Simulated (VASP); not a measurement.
# EuSi3Rh (I4mm) in VASP: single point with PBEsol

Aim: the single point of EuSi3Rh with PBEsol.

Program: VASP 6.6.1. These are calculated values, not measurements. Logs are shortened: lines on timing, memory, paths and dates and some standing lists are left out, and cuts for length are marked.

## 1. The cell of the first run

It takes space group I4mm (No. 107, tetragonal). Conventional cell: a = 4.225 Å, b = 4.225 Å, c = 9.918 Å, α = 90.00°, β = 90.00°, γ = 90.00°. Eu (site symmetry 4mm) has 13 Si at 3.11 to 4.08 Å and 5 Rh at 3.35 to 3.45 Å within 4.1 Å. Rh (site symmetry 4mm) has 5 Si at 2.37 to 2.39 Å within 3.1 Å. Within 3.2 Å of Si (site symmetry 4mm) lie 1 Rh at 2.39 Å and 4 Si at 2.59 Å and 4 Eu at 3.11 Å. Si (site symmetry 2mm) has 2 Rh at 2.37 Å and 6 Si at 2.59 to 2.99 Å within 3.1 Å.

## 2. Single point, PBEsol, collinear spin, ferromagnetic start

The input, INCAR:

```
SYSTEM = EuSi3Rh
PREC     = Accurate       ! precision mode
ENCUT    = 600            ! plane-wave cutoff, eV
EDIFF    = 1E-6           ! SCF threshold, eV
ISMEAR   = 0              ! smearing method
SIGMA    = 0.1            ! smearing width, eV
LREAL    = .False.        ! projectors in reciprocal space
LASPH    = .True.         ! aspherical terms in the spheres
NELM     = 200            ! most SCF steps
ALGO     = Normal         ! electronic algorithm
ISIF     = 2              ! what is computed and relaxed
LWAVE    = .False.        ! write WAVECAR
LCHARG   = .False.        ! write CHGCAR
ISPIN    = 2              ! spin polarisation
MAGMOM   = 7 0 0 0 0      ! initial moments
LORBIT   = 11             ! projections on sites
LMAXMIX  = 6              ! l up to which the mixer works
GGA      = PS             ! functional
NBANDS   = 34             ! bands
GGA_COMPAT= .False.
```

The input, KPOINTS:

```
regular mesh
0
Gamma
  6 6 6
  0 0 0
```

The input, POSCAR:

```
EuSi3Rh
1.0
   -2.1124072100      2.1124072100      4.9588980200
    2.1124072100     -2.1124072100      4.9588980200
    2.1124072100      2.1124072100     -4.9588980200
Eu Rh Si
1 1 3
Direct
    0.0025952200      0.0025952200      0.0000000000
    0.6546447500      0.6546447500      0.0000000000
    0.4140647300      0.4140647300      0.0000000000
    0.2633481500      0.7633481500      0.5000000000
    0.7633481500      0.2633481500      0.5000000000
```

Potentials or basis: VASP PAW PBE potentials, release 64 (Eu, Rh_pv, Si).

Command:

```sh
$ cat potpaw_PBE.64/Eu/POTCAR potpaw_PBE.64/Rh_pv/POTCAR potpaw_PBE.64/Si/POTCAR > POTCAR
$ mpirun -np 1 vasp_std > vasp.out
```

OUTCAR:

```text
SYSTEM = EuSi3Rh
   PREC = Accurate
   ENCUT = 600
   EDIFF = 1E-6
   ISMEAR = 0
   LREAL = .False.
   LASPH = .True.
   NELM = 200
   ISIF = 2
   ISPIN = 2
   LORBIT = 11
   GGA = PS

 ion  position               nearest neighbor table
   1  0.003  0.003  0.000-   3 3.11   3 3.11   3 3.11   3 3.11   5 3.18   4 3.18   4 3.18   5 3.18
                             5 3.34   4 3.34   5 3.34   4 3.34   2 3.35   2 3.35   2 3.35   2 3.35
   2  0.655  0.655  0.000-   4 2.37   5 2.37   4 2.37   5 2.37   3 2.39   1 3.35   1 3.35   1 3.35
                             1 3.35   1 3.45
   3  0.414  0.414  0.000-   2 2.39   4 2.59   5 2.59   4 2.59   5 2.59   1 3.11   1 3.11   1 3.11
                             1 3.11
   4  0.263  0.763  0.500-   2 2.37   2 2.37   3 2.59   3 2.59   5 2.99   5 2.99   5 2.99   5 2.99
                             1 3.18   1 3.18   1 3.34   1 3.34
   5  0.763  0.263  0.500-   2 2.37   2 2.37   3 2.59   3 2.59   4 2.99   4 2.99   4 2.99   4 2.99
                             1 3.18   1 3.18   1 3.34   1 3.34

  LATTYP: Found a body centered tetragonal cell.
 ALAT       =     4.2248144200
 C/A-ratio  =     2.3475104594

  Lattice vectors:

 A1 = (  -2.1124072100,   2.1124072100,   4.9588980200)
 A2 = (   2.1124072100,  -2.1124072100,   4.9588980200)
 A3 = (   2.1124072100,   2.1124072100,  -4.9588980200)

Analysis of symmetry for initial positions (statically):
=====================================================================
 Subroutine PRICEL returns:
 Original cell was already a primitive cell.

 Routine SETGRP: Setting up the symmetry group for a
 body centered tetragonal supercell.

 Subroutine GETGRP returns: Found  8 space group operations
 (whereof  8 operations were pure point group operations)
 out of a pool of 16 trial point group operations.

The static configuration has the point symmetry C_4v.

Analysis of symmetry for dynamics (positions and initial velocities):
=====================================================================
 Subroutine PRICEL returns:
 Original cell was already a primitive cell.

 Routine SETGRP: Setting up the symmetry group for a
 body centered tetragonal supercell.

 Subroutine GETGRP returns: Found  8 space group operations
 (whereof  8 operations were pure point group operations)
 out of a pool of 16 trial point group operations.

The dynamic configuration has the point symmetry C_4v.

Analysis of structural, dynamic, and magnetic symmetry:
=====================================================================
 Subroutine PRICEL returns:
 Original cell was already a primitive cell.

 Routine SETGRP: Setting up the symmetry group for a
 body centered tetragonal supercell.

 Subroutine GETGRP returns: Found  8 space group operations
 (whereof  8 operations were pure point group operations)
 out of a pool of 16 trial point group operations.

The overall configuration has the point symmetry C_4v.

 Subroutine INISYM returns: Found  8 space group operations
 (whereof  8 operations are pure point group operations),
 and found     1 'primitive' translations

----------------------------------------------------------------------------------------

                                     Primitive cell

  volume of cell :      88.5117

  direct lattice vectors                    reciprocal lattice vectors
    -2.112407210  2.112407210  4.958898020     0.000000000  0.236696787  0.100828853
     2.112407210 -2.112407210  4.958898020     0.236696787  0.000000000  0.100828853
     2.112407210  2.112407210 -4.958898020     0.236696787  0.236696787  0.000000000

  length of vectors
     5.789231211  5.789231211  5.789231211     0.257277723  0.257277723  0.334739807

  position of ions in fractional coordinates (direct lattice)
     0.002595220  0.002595220  0.000000000
     0.654644750  0.654644750  0.000000000
     0.414064730  0.414064730  0.000000000
     0.263348150  0.763348150  0.500000000
     0.763348150  0.263348150  0.500000000

  ion indices of the primitive-cell ions
   primitive index   ion index
[... 29 lines left out ...]

 Found     30 irreducible k-points:

 Following reciprocal coordinates:
            Coordinates               Weight
  0.000000  0.000000  0.000000      1.000000
  0.166667 -0.000000  0.000000      8.000000
  0.333333 -0.000000  0.000000      8.000000
  0.500000 -0.000000  0.000000      4.000000
  0.166667  0.166667  0.000000      8.000000
  0.333333  0.166667  0.000000     16.000000
[... 16 lines left out ...]
 -0.333333 -0.333333  0.166667      8.000000
 -0.166667 -0.333333  0.166667      8.000000
 [... further k-points ...]
   k-points           NKPTS =     30   k-points in BZ     NKDIM =     30   number of bands    NBANDS=     34
   number of dos      NEDOS =    301   number of ions     NIONS =      5
   total plane-waves  NPLWV = 110592
   dimension x,y,z NGX =    48 NGY =   48 NGZ =   48
   dimension x,y,z NGXF=    96 NGYF=   96 NGZF=   96
   ions per type =               1   1   3
   NGX,Y,Z   is equivalent  to a cutoff of  13.78, 13.78, 13.78 a.u.
   NGXF,Y,Z  is equivalent  to a cutoff of  27.57, 27.57, 27.57 a.u.
 SYSTEM =  EuSi3Rh
   PREC   = accura    normal or accurate (medium, high low for compatibility)
   ISTART =      0    job   : 0-new  1-cont  2-samecut
   ICHARG =      2    charge: 1-file 2-atom 10-const
   ISPIN  =      2    spin polarized calculation?
   LNONCOLLINEAR =      F non collinear calculations
   LSORBIT =      F    spin-orbit coupling
   LASPH  =      T    aspherical Exc in radial PAW
   ENCUT  =  600.0 eV  44.10 Ry    6.64 a.u.  11.56 11.56 11.56*2*pi/ulx,y,z
   NELM   =    200;   NELMIN=  2; NELMDL= -5     # of ELM steps
   EDIFF  = 0.1E-05   stopping-criterion for ELM
   LREAL  =      F    real-space projection
   EDIFFG = 0.1E-04   stopping-criterion for IOM
   NSW    =      0    number of steps for IOM
   IBRION =     -1    ionic relax: 0-MD 1-quasi-New 2-CG
   NFREE  =      0    steps in history (QN), initial steepest desc. (CG)
   ISIF   =      2    stress and relaxation
   ISYM   =      2    0-nonsym 1-usesym 2-fastsym
   POTIM  = 0.5000    time-step for ionic-motion
   TEBEG  =    0.0;   TEEND  =   0.0 temperature during run
   PSTRESS=    0.0 pullay stress
   NELECT =      44.0000    total number of electrons
   NUPDOWN=      -1.0000    fix difference up-down
   EMIN   =  10.00;   EMAX   =-10.00  energy-range for DOS
   EFERMI =   0.00;   METHOD = LEGACY
   ISMEAR =     0;   SIGMA  =   0.10  broadening in eV -4-tet -1-fermi 0-gaus
   EFERMI_NEDOS =   21; number of points for ismear=-14 and -15
   IALGO  =     38    algorithm
   IMIX   =      4    mixing-type and parameters
     AMIX     =   0.40;   BMIX     =  1.00
     AMIX_MAG =   1.60;   BMIX_MAG =  1.00
  volume/ion in A,a.u.               =      17.70       119.46
  Fermi-wavevector in a.u.,A,eV,Ry     =   1.296857  2.450705 22.882812  1.681839
  Thomas-Fermi vector in A             =   2.428287
   LORBIT       =     11    0 simple, 1 ext, 2 COOP (PROOUT), +10 PAW based schemes
   GGA     = PS    functional components
   LHFCALC =     F    Hartree Fock is set to
   AEXX    =    0.0000 exact exchange contribution
   IVDW    =     0    specifies the selected vdW correction
   LEPSILON=     F    determine dielectric tensor
   LRPA    =     F    only Hartree local field effects (RPA)
 spin polarized calculation
 Gauss-broadening in eV      SIGMA  =   0.10
  energy-cutoff  :      600.00
  volume of cell :       88.51
 maximum number of plane-waves:      2999
 NGX is ok and might be reduce to    48
   NGX = 23   NGY = 23   NGZ = 23

 number of electron      44.0000001 magnetization       6.6385342

 Free energy of the ion-electron system (eV)
  ---------------------------------------------------
  ext. energy  EPLUGINS =         0.00000000
  ---------------------------------------------------
  free energy    TOTEN  =       -41.16287662 eV

  energy without entropy =      -41.14875676  energy(sigma->0) =      -41.15581669

 E-fermi :   7.4207     XC(G=0): -11.3428

 val. band max:        7.4039508698   @ k =  -0.1667  -0.3333   0.1667
 cond. band min:       7.4207717033   @ k =  -0.3333   0.5000   0.1667
 fundamental gap:      0.0168208335
 Fermi energy:         7.4207402015

 spin component 1

 k-point     1 :       0.0000    0.0000    0.0000
  band No.  band energies     occupation
      1     -39.0548      1.00000
      2     -39.0548      1.00000
      3     -39.0332      1.00000
      4     -33.6179      1.00000
      5     -12.4208      1.00000
      6     -12.2954      1.00000
[... 877 lines left out ...]
     33      11.9139      0.00000
     34      12.9370      0.00000

 [... further k-points ...]

 spin component 2

 k-point     1 :       0.0000    0.0000    0.0000
  band No.  band energies     occupation
      1     -39.0721      1.00000
      2     -39.0721      1.00000
      3     -39.0598      1.00000
      4     -30.6524      1.00000
      5     -10.3122      1.00000
      6     -10.1532      1.00000
[... 877 lines left out ...]
     33      12.5490      0.00000
     34      13.4275      0.00000

 [... further k-points ...]
[... 5 lines left out ...]
  --------------------------------------------------------------------------------------
  -------------------------------------------------------------------------------------
  Total       -2.4529892     -2.4529892     -2.5762923      0.0000000      0.0000000      0.0000000
  in kB      -44.4023302    -44.4023302    -46.6342793      0.0000000      0.0000000      0.0000000
  external PRESSURE =     -45.1463132 kB  Pullay stress =       0.0000000 kB

 VOLUME and BASIS-vectors are now :
 -----------------------------------------------------------------------------
  energy-cutoff  :      600.00
  volume of cell :       88.51
      direct lattice vectors                 reciprocal lattice vectors
    -2.112407210  2.112407210  4.958898020     0.000000000  0.236696787  0.100828853
     2.112407210 -2.112407210  4.958898020     0.236696787  0.000000000  0.100828853
     2.112407210  2.112407210 -4.958898020     0.236696787  0.236696787  0.000000000

 POSITION                                       TOTAL-FORCE (eV/Angst)
 -----------------------------------------------------------------------------------
      0.00000      0.00000      0.02574        -0.000000     -0.000000     -0.140754
      0.00000      0.00000      6.49263         0.000000      0.000000      0.021122
      0.00000      0.00000      4.10661        -0.000000     -0.000000      0.281675
      2.11241      0.00000      2.61183        -0.000000      0.000000     -0.081021
      0.00000      2.11241      2.61183         0.000000     -0.000000     -0.081021
 -----------------------------------------------------------------------------------
    total drift:                               -0.000000     -0.000000      0.001714

  FREE ENERGIE OF THE ION-ELECTRON SYSTEM (eV)
  ---------------------------------------------------
  free  energy   TOTEN  =       -41.1628766192 eV

  energy  without entropy=      -41.1487567580  energy(sigma->0) =      -41.15581669

 total charge

# of ion       s       p       d       f       tot
--------------------------------------------------
    1        2.029   5.703   0.455   6.501  14.688
    2        0.425   6.358   7.308   0.000  14.092
    3        0.780   0.844   0.000   0.000   1.624
    4        0.776   0.813   0.000   0.000   1.589
    5        0.776   0.813   0.000   0.000   1.589
--------------------------------------------------
tot          4.788  14.531   7.763   6.501  33.582

 magnetization (x)

# of ion       s       p       d       f       tot
--------------------------------------------------
    1       -0.010  -0.096   0.077   6.452   6.423
    2       -0.005  -0.004  -0.025   0.000  -0.033
    3       -0.007  -0.008   0.000   0.000  -0.014
    4       -0.007  -0.011   0.000   0.000  -0.018
    5       -0.007  -0.011   0.000   0.000  -0.018
--------------------------------------------------
tot         -0.036  -0.129   0.052   6.452   6.340
```

Wall time 15 min (1 thread of Intel Xeon 8259CL, shared host); peak memory 0.55 GiB.

What came out:

```
Free energy                                           : -41.1629 eV
Pressure                                              : -4.5 GPa
Largest force                                         : 0.282 eV/Å
Net moment                                            : 6.64 μB per cell
Site moments                                          : Eu +6.42; Rh -0.03; Si -0.01, -0.02 μB
Valence electrons inside the program's atomic spheres : Eu 14.69; Rh 14.09; Si 1.62, 1.59
```

Forces in eV/Å, atoms in the order of the input:
```
Eu   0.000  0.000 -0.141
Rh   0.000  0.000  0.021
Si   0.000  0.000  0.282
Si   0.000  0.000 -0.081
Si   0.000  0.000 -0.081
```

Caveat: the PAW data sets were made with another functional, which shifts forces and pressure a little; spin-orbit coupling is left out, which moves the levels of the heavy elements; without U or exact exchange the f levels are misplaced, which can shift volumes. The state reached can hang on the start; a lower one may exist.
